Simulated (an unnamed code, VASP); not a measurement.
# TiRh: VASP beside the unnamed code

Wanted: the spread between two codes on one cell, functional and k mesh. The cell is taken from a series of runs on this material, whose earlier steps may have relaxed, scaled, displaced or heated it; both programs get it as it stands.

Main program and level: unnamed code; plane waves, with VASP 6.6.1 beside it; LDA.

### 1. Set-up

Symmetry: Pm-3m, No. 221, cubic system. The conventional cell has a = 3.045 Å, b = 3.045 Å, c = 3.045 Å, α = 90.00°, β = 90.00°, γ = 90.00°. Ti has 8 Rh at 2.64 Å nearest. Nearest to Rh lie 8 Ti at 2.64 Å. Farther neighbours are not listed.

As a file:

```
Ti Rh
1.0
     3.04535    0.00000    0.00000
     0.00000    3.04535    0.00000
     0.00000    0.00000    3.04535
Ti Rh
1 1
Direct
  0.50000 0.50000 0.50000
  0.00000 0.00000 0.00000
```

### 2. VASP: relaxation of cell and atoms, LDA

The relaxed volume is the usual yardstick between codes: in a stiff, nearly cubic crystal its relative difference is about their pressure difference at one cell divided by the bulk modulus.

Lines of VASP's logs that name or quote its potential files are left out.

Contents of INCAR:

```
SYSTEM = TiRh
PREC = Accurate ; ENCUT = 600
EDIFF = 1E-7 ; ISMEAR = 0
SIGMA = 0.1 ; LREAL = .False.
LASPH = .True. ; NELM = 60
ALGO = Fast ; ISIF = 3
LWAVE = .False. ; LCHARG = .False.
IBRION = 2 ; NSW = 100
EDIFFG = -0.005
```

Contents of POSCAR:

```
TiRh
1.0
    3.0453517575      0.0000000000      0.0000000000
    0.0000000000      3.0453517575      0.0000000000
    0.0000000000      0.0000000000      3.0453517575
Ti Rh
1 1
Direct
    0.5000000000      0.5000000000      0.5000000000
    0.0000000000      0.0000000000      0.0000000000
```

Contents of KPOINTS:

```
Automatic mesh
0
Gamma
  12 12 12
  0 0 0
```

PAW data sets: Ti_sv and Rh_pv (LDA family, release 64).

Run with:

```
$ mpirun -np 1 vasp_std > vasp.out
```

Numbers of over 12 decimals in the logs are rounded to 6 here.

The program printed:

```text
[banner, memory and clock lines left out]
POSCAR found type information on POSCAR TiRh
 POSCAR found :  2 types and       2 ions
 LDA part: xc-table for (Slater(with rela. corr.)+CA(PZ))
 , standard interpolation
 POSCAR, INCAR and KPOINTS ok, starting setup
 FFT: planning ... GRIDC
 FFT: planning ... GRID_SOFT
 FFT: planning ... GRID
 WAVECAR not read
 entering main loop
N       E                     dE             d eps       ncg     rms          rms(c)
DAV:   1     0.313775120995E+03    0.31378E+03   -0.17013E+04  2856   0.211E+03
DAV:   2     0.179355696874E+01   -0.31198E+03   -0.30863E+03  2915   0.564E+02
DAV:   3    -0.200795084338E+02   -0.21873E+02   -0.21489E+02  4974   0.130E+02
DAV:   4    -0.208031524120E+02   -0.72364E+00   -0.72212E+00  3261   0.207E+01
DAV:   5    -0.208295524446E+02   -0.26400E-01   -0.26386E-01  4270   0.304E+00    0.131E+01
RMM:   6    -0.195870037487E+02    0.12425E+01   -0.11145E+01  3431   0.274E+01    0.991E+00
RMM:   7    -0.188211552051E+02    0.76585E+00   -0.32256E+00  3276   0.164E+01    0.344E+00
RMM:   8    -0.186819964679E+02    0.13916E+00   -0.93078E-01  3445   0.723E+00    0.114E+00
RMM:   9    -0.187071257185E+02   -0.25129E-01   -0.27573E-01  3374   0.526E+00    0.107E+00
RMM:  10    -0.187031730779E+02    0.39526E-02   -0.12011E-01  3540   0.224E+00    0.345E-01
RMM:  11    -0.187040726858E+02   -0.89961E-03   -0.25034E-02  3848   0.119E+00    0.132E-01
RMM:  12    -0.187049831277E+02   -0.91044E-03   -0.12953E-02  3838   0.727E-01    0.152E-01
RMM:  13    -0.187049556309E+02    0.27497E-04   -0.27035E-03  3923   0.425E-01    0.629E-02
RMM:  14    -0.187051711872E+02   -0.21556E-03   -0.24931E-03  4136   0.215E-01    0.520E-02
[...]
RMM:  23    -0.187052493662E+02   -0.41363E-06   -0.66786E-06  3267   0.150E-02    0.191E-03
RMM:  24    -0.187052499663E+02   -0.60010E-06   -0.63927E-06  2758   0.112E-02    0.692E-04
RMM:  25    -0.187052502522E+02   -0.28584E-06   -0.32284E-06  2441   0.882E-03    0.455E-04
RMM:  26    -0.187052505573E+02   -0.30517E-06   -0.32309E-06  2475   0.756E-03    0.371E-04
RMM:  27    -0.187052507089E+02   -0.15156E-06   -0.17402E-06  2280   0.640E-03    0.140E-04
RMM:  28    -0.187052508641E+02   -0.15517E-06   -0.16615E-06  2147   0.567E-03    0.280E-05
RMM:  29    -0.187052509523E+02   -0.88240E-07   -0.10110E-06  1876   0.488E-03    0.596E-05
RMM:  30    -0.187052510318E+02   -0.79440E-07   -0.88336E-07  1702   0.435E-03
   1 F= -.18705251E+02 E0= -.18698681E+02  d E =-.187053E+02
       N       E                     dE             d eps       ncg     rms          rms(c)
DAV:   1    -0.187058073604E+02   -0.55641E-03   -0.10998E-02  3192   0.133E+00    0.190E-01
RMM:   2    -0.187056928769E+02    0.11448E-03   -0.40010E-03  3030   0.545E-01    0.171E-01
RMM:   3    -0.187052378285E+02    0.45505E-03   -0.83335E-04  3248   0.317E-01    0.317E-02
RMM:   4    -0.187052341689E+02    0.36596E-05   -0.20922E-04  3553   0.101E-01    0.143E-02
RMM:   5    -0.187052403089E+02   -0.61401E-05   -0.58471E-05  3685   0.511E-02    0.671E-03
RMM:   6    -0.187052441369E+02   -0.38279E-05   -0.23029E-05  3964   0.259E-02    0.790E-03
RMM:   7    -0.187052455328E+02   -0.13959E-05   -0.69058E-06  3398   0.180E-02    0.177E-03
RMM:   8    -0.187052458922E+02   -0.35941E-06   -0.36371E-06  3098   0.103E-02    0.653E-04
RMM:   9    -0.187052460142E+02   -0.12196E-06   -0.12723E-06  2527   0.604E-03    0.125E-03
RMM:  10    -0.187052460493E+02   -0.35151E-07   -0.45106E-07  2288   0.508E-03
   2 F= -.18705246E+02 E0= -.18698667E+02  d E =0.498242E-05
       N       E                     dE             d eps       ncg     rms          rms(c)
DAV:   1    -0.187054881727E+02   -0.24216E-03   -0.45930E-03  3464   0.857E-01    0.124E-01
RMM:   2    -0.187054440856E+02    0.44087E-04   -0.17297E-03  3035   0.353E-01    0.111E-01
RMM:   3    -0.187052494037E+02    0.19468E-03   -0.36986E-04  3241   0.207E-01    0.203E-02
RMM:   4    -0.187052488125E+02    0.59119E-06   -0.93082E-05  3547   0.651E-02    0.937E-03
RMM:   5    -0.187052514507E+02   -0.26382E-05   -0.25965E-05  3573   0.339E-02    0.428E-03
RMM:   6    -0.187052530300E+02   -0.15793E-05   -0.10072E-05  3606   0.170E-02    0.510E-03
RMM:   7    -0.187052536126E+02   -0.58260E-06   -0.31099E-06  2915   0.117E-02    0.115E-03
RMM:   8    -0.187052537680E+02   -0.15536E-06   -0.15164E-06  2561   0.703E-03    0.329E-04
RMM:   9    -0.187052538228E+02   -0.54844E-07   -0.60469E-07  2124   0.417E-03
   3 F= -.18705254E+02 E0= -.18698680E+02  d E =-.279106E-05
[... lines that VASP prints between these steps are left out, but for these:]
WARNING in EDDRMM: call to ZHEGV failed, returncode =   6  3      6
WARNING in EDDRMM: call to ZHEGV failed, returncode =   8  4      5
 num prob  num prob  num prob WARNING in EDDRMM: call to ZHEGV failed, returncode =   8  4     12
 num prob WARNING in EDDRMM: call to ZHEGV failed, returncode =   8  4     12
 num prob WARNING in EDDRMM: call to ZHEGV failed, returncode =   8  4      7
WARNING in EDDRMM: call to ZHEGV failed, returncode =   6  3     10
 reached required accuracy - stopping structural energy minimisation
```

OUTCAR, selected parts (step 2):

```text
 ion  position               nearest neighbor table
   1  0.500  0.500  0.500-   2 2.64   2 2.64   2 2.64   2 2.64   2 2.64   2 2.64   2 2.64   2 2.64

   2  0.000  0.000  0.000-   1 2.64   1 2.64   1 2.64   1 2.64   1 2.64   1 2.64   1 2.64   1 2.64

----------------------------------------------------------------------------------------

  volume of cell :      28.2431

  direct lattice vectors                    reciprocal lattice vectors
     3.045351758  0.000000000  0.000000000     0.328369292  0.000000000  0.000000000
     0.000000000  3.045351758  0.000000000     0.000000000  0.328369292  0.000000000
     0.000000000  0.000000000  3.045351758     0.000000000  0.000000000  0.328369292

 Following reciprocal coordinates:
            Coordinates               Weight
  0.000000  0.000000  0.000000      1.000000
  0.083333  0.000000  0.000000      6.000000
  0.166667  0.000000  0.000000      6.000000
  0.250000  0.000000  0.000000      6.000000
  0.333333  0.000000  0.000000      6.000000
  0.416667  0.000000  0.000000      6.000000
  0.500000  0.000000  0.000000      3.000000
  0.083333  0.083333  0.000000     12.000000
  0.166667  0.083333  0.000000     24.000000
  0.250000  0.083333  0.000000     24.000000
  0.333333  0.083333  0.000000     24.000000
  0.416667  0.083333  0.000000     24.000000
  0.500000  0.083333  0.000000     12.000000
  0.166667  0.166667  0.000000     12.000000
  0.250000  0.166667  0.000000     24.000000
  0.333333  0.166667  0.000000     24.000000
  0.416667  0.166667  0.000000     24.000000
  0.500000  0.166667  0.000000     12.000000
  0.250000  0.250000  0.000000     12.000000
  0.333333  0.250000  0.000000     24.000000
  0.416667  0.250000  0.000000     24.000000
  0.500000  0.250000  0.000000     12.000000
  0.333333  0.333333  0.000000     12.000000
  0.416667  0.333333  0.000000     24.000000
 [... further k-points ...]
   k-points           NKPTS =     84   k-points in BZ     NKDIM =     84   number of bands    NBANDS=     17
[...]
3     -35.2520      2.00000
      4     -35.2432      2.00000
      5     -22.1189      2.00000
      6     -21.8607      2.00000
      7     -21.8444      2.00000
      8       6.5184      2.00000
      9       7.2255      2.00000
     10       7.5246      2.00000
     11       8.5437      2.00000
     12       8.8371      2.00000
     13       9.3708      2.00000
     14      10.4172      2.00000
     15      11.5482      0.42805
     16      12.0271      0.00000
     17      12.3392      0.00000

 k-point    14 :       0.1667    0.1667    0.0000
  band No.  band energies     occupation
      1     -45.3358      2.00000
      2     -35.2838      2.00000
      3     -35.2760      2.00000
      4     -35.2507      2.00000
      5     -21.9256      2.00000
      6     -21.9040      2.00000
      7     -21.8470      2.00000
      8       4.7419      2.00000
      9       6.3249      2.00000
     10       6.5542      2.00000
     11       8.5470      2.00000
     12       8.6920      2.00000
     13       9.2597      2.00000
     14      11.9085      0.00000
     15      12.3165      0.00000
     16      12.6457      0.00000
     17      12.6538      0.00000

 k-point    15 :       0.2500    0.1667    0.0000
  band No.  band energies     occupation
      1     -45.3301      2.00000
      2     -35.3066      2.00000
      3     -35.2772      2.00000
      4     -35.2476      2.00000
      5     -21.9816      2.00000
      6     -21.9077      2.00000
      7     -21.8445      2.00000
      8       5.2757      2.00000
      9       6.5510      2.00000
     10       6.9711      2.00000
     11       8.4014      2.00000
     12       8.5982      2.00000
     13       9.2311      2.00000
     14      11.6885      0.00550
     15      12.1531      0.00000
     16      12.4151      0.00000
     17      12.4597      0.00000

 k-point    16 :       0.3333    0.1667    0.0000
  band No.  band energies     occupation
      1     -45.3245      2.00000
      2     -35.3319      2.00000
      3     -35.2757      2.00000
      4     -35.2445      2.00000
      5     -22.0444      2.00000
      6     -21.9042      2.00000
      7     -21.8419      2.00000
      8       5.8500      2.00000
      9       6.7922      2.00000
     10       7.3695      2.00000
     11       8.3170      2.00000
     12       8.6712      2.00000
     13       9.0856      2.00000
     14      11.3421      1.96621
     15      11.8017      0.00001
     16      12.4032      0.00000
     17      12.6327      0.00000

 [... further k-points ...]

------------------------ aborting loop because EDIFF is reached ----------------------------------------

  FORCE on cell =-STRESS in cart. coord.  units (eV):
  Direction    XX          YY          ZZ          XY          YZ          ZX
  --------------------------------------------------------------------------------------
  augment   162.85879   162.85879   162.85879     0.00000     0.00000    -0.00000
  -------------------------------------------------------------------------------------
  Total       -0.0017572     -0.0017572     -0.0017572     -0.0000000      0.0000000     -0.0000000
  in kB       -0.0996494     -0.0996494     -0.0996494     -0.0000000      0.0000000     -0.0000000
  external PRESSURE =      -0.0996494 kB  Pullay stress =       0.0000000 kB

 VOLUME and BASIS-vectors are now :
 -----------------------------------------------------------------------------
  energy-cutoff  :      600.00
  volume of cell :       28.25
      direct lattice vectors                 reciprocal lattice vectors
     3.045712035  0.000000000 -0.000000000     0.328330449  0.000000000  0.000000000
    -0.000000000  3.045712035  0.000000000    -0.000000000  0.328330449  0.000000000
    -0.000000000 -0.000000000  3.045712035     0.000000000 -0.000000000  0.328330449

 POSITION                                       TOTAL-FORCE (eV/Angst)
 -----------------------------------------------------------------------------------
      1.52286      1.52286      1.52286        -0.000000     -0.000000      0.000000
      0.00000      0.00000      0.00000         0.000000      0.000000      0.000000
 -----------------------------------------------------------------------------------
    total drift:                                0.000000      0.000000     -0.000000

  FREE ENERGIE OF THE ION-ELECTRON SYSTEM (eV)
  ---------------------------------------------------
  free  energy   TOTEN  =       -18.7052538228 eV

  energy  without entropy=      -18.6921070139  energy(sigma->0) =      -18.69868042

 reached required accuracy - stopping structural energy minimisation

[... 8 further parts left out ...]
```

CONTCAR:

```
TiRh
   1.00000000000000
     3.0457120345637532    0.0000000000000000   -0.0000000000000000
    -0.0000000000000000    3.0457120345637532    0.0000000000000000
    -0.0000000000000000   -0.0000000000000000    3.0457120345637532
  Ti              Rh
     1     1
Direct
     0.5000000000000000    0.5000000000000000    0.5000000000000000
     0.0000000000000000    0.0000000000000000    0.0000000000000000
```

(Part 1 of 2 ends here.)

[Lines on the potential files, build, host, timing and source positions are cut from VASP's logs without a mark.]

[Logs are printed without paths, hosts, clocks, repeated set-up lines and the standing remarks that a program may print on its own settings, such as how far it seeks lower states.]

[Hosts, paths, dates, database ids (printed as entryN), source tags and the programs' standing remarks are cut or masked in the printed files.]

[VASP runs that did not converge can be left out without a line of their own.]
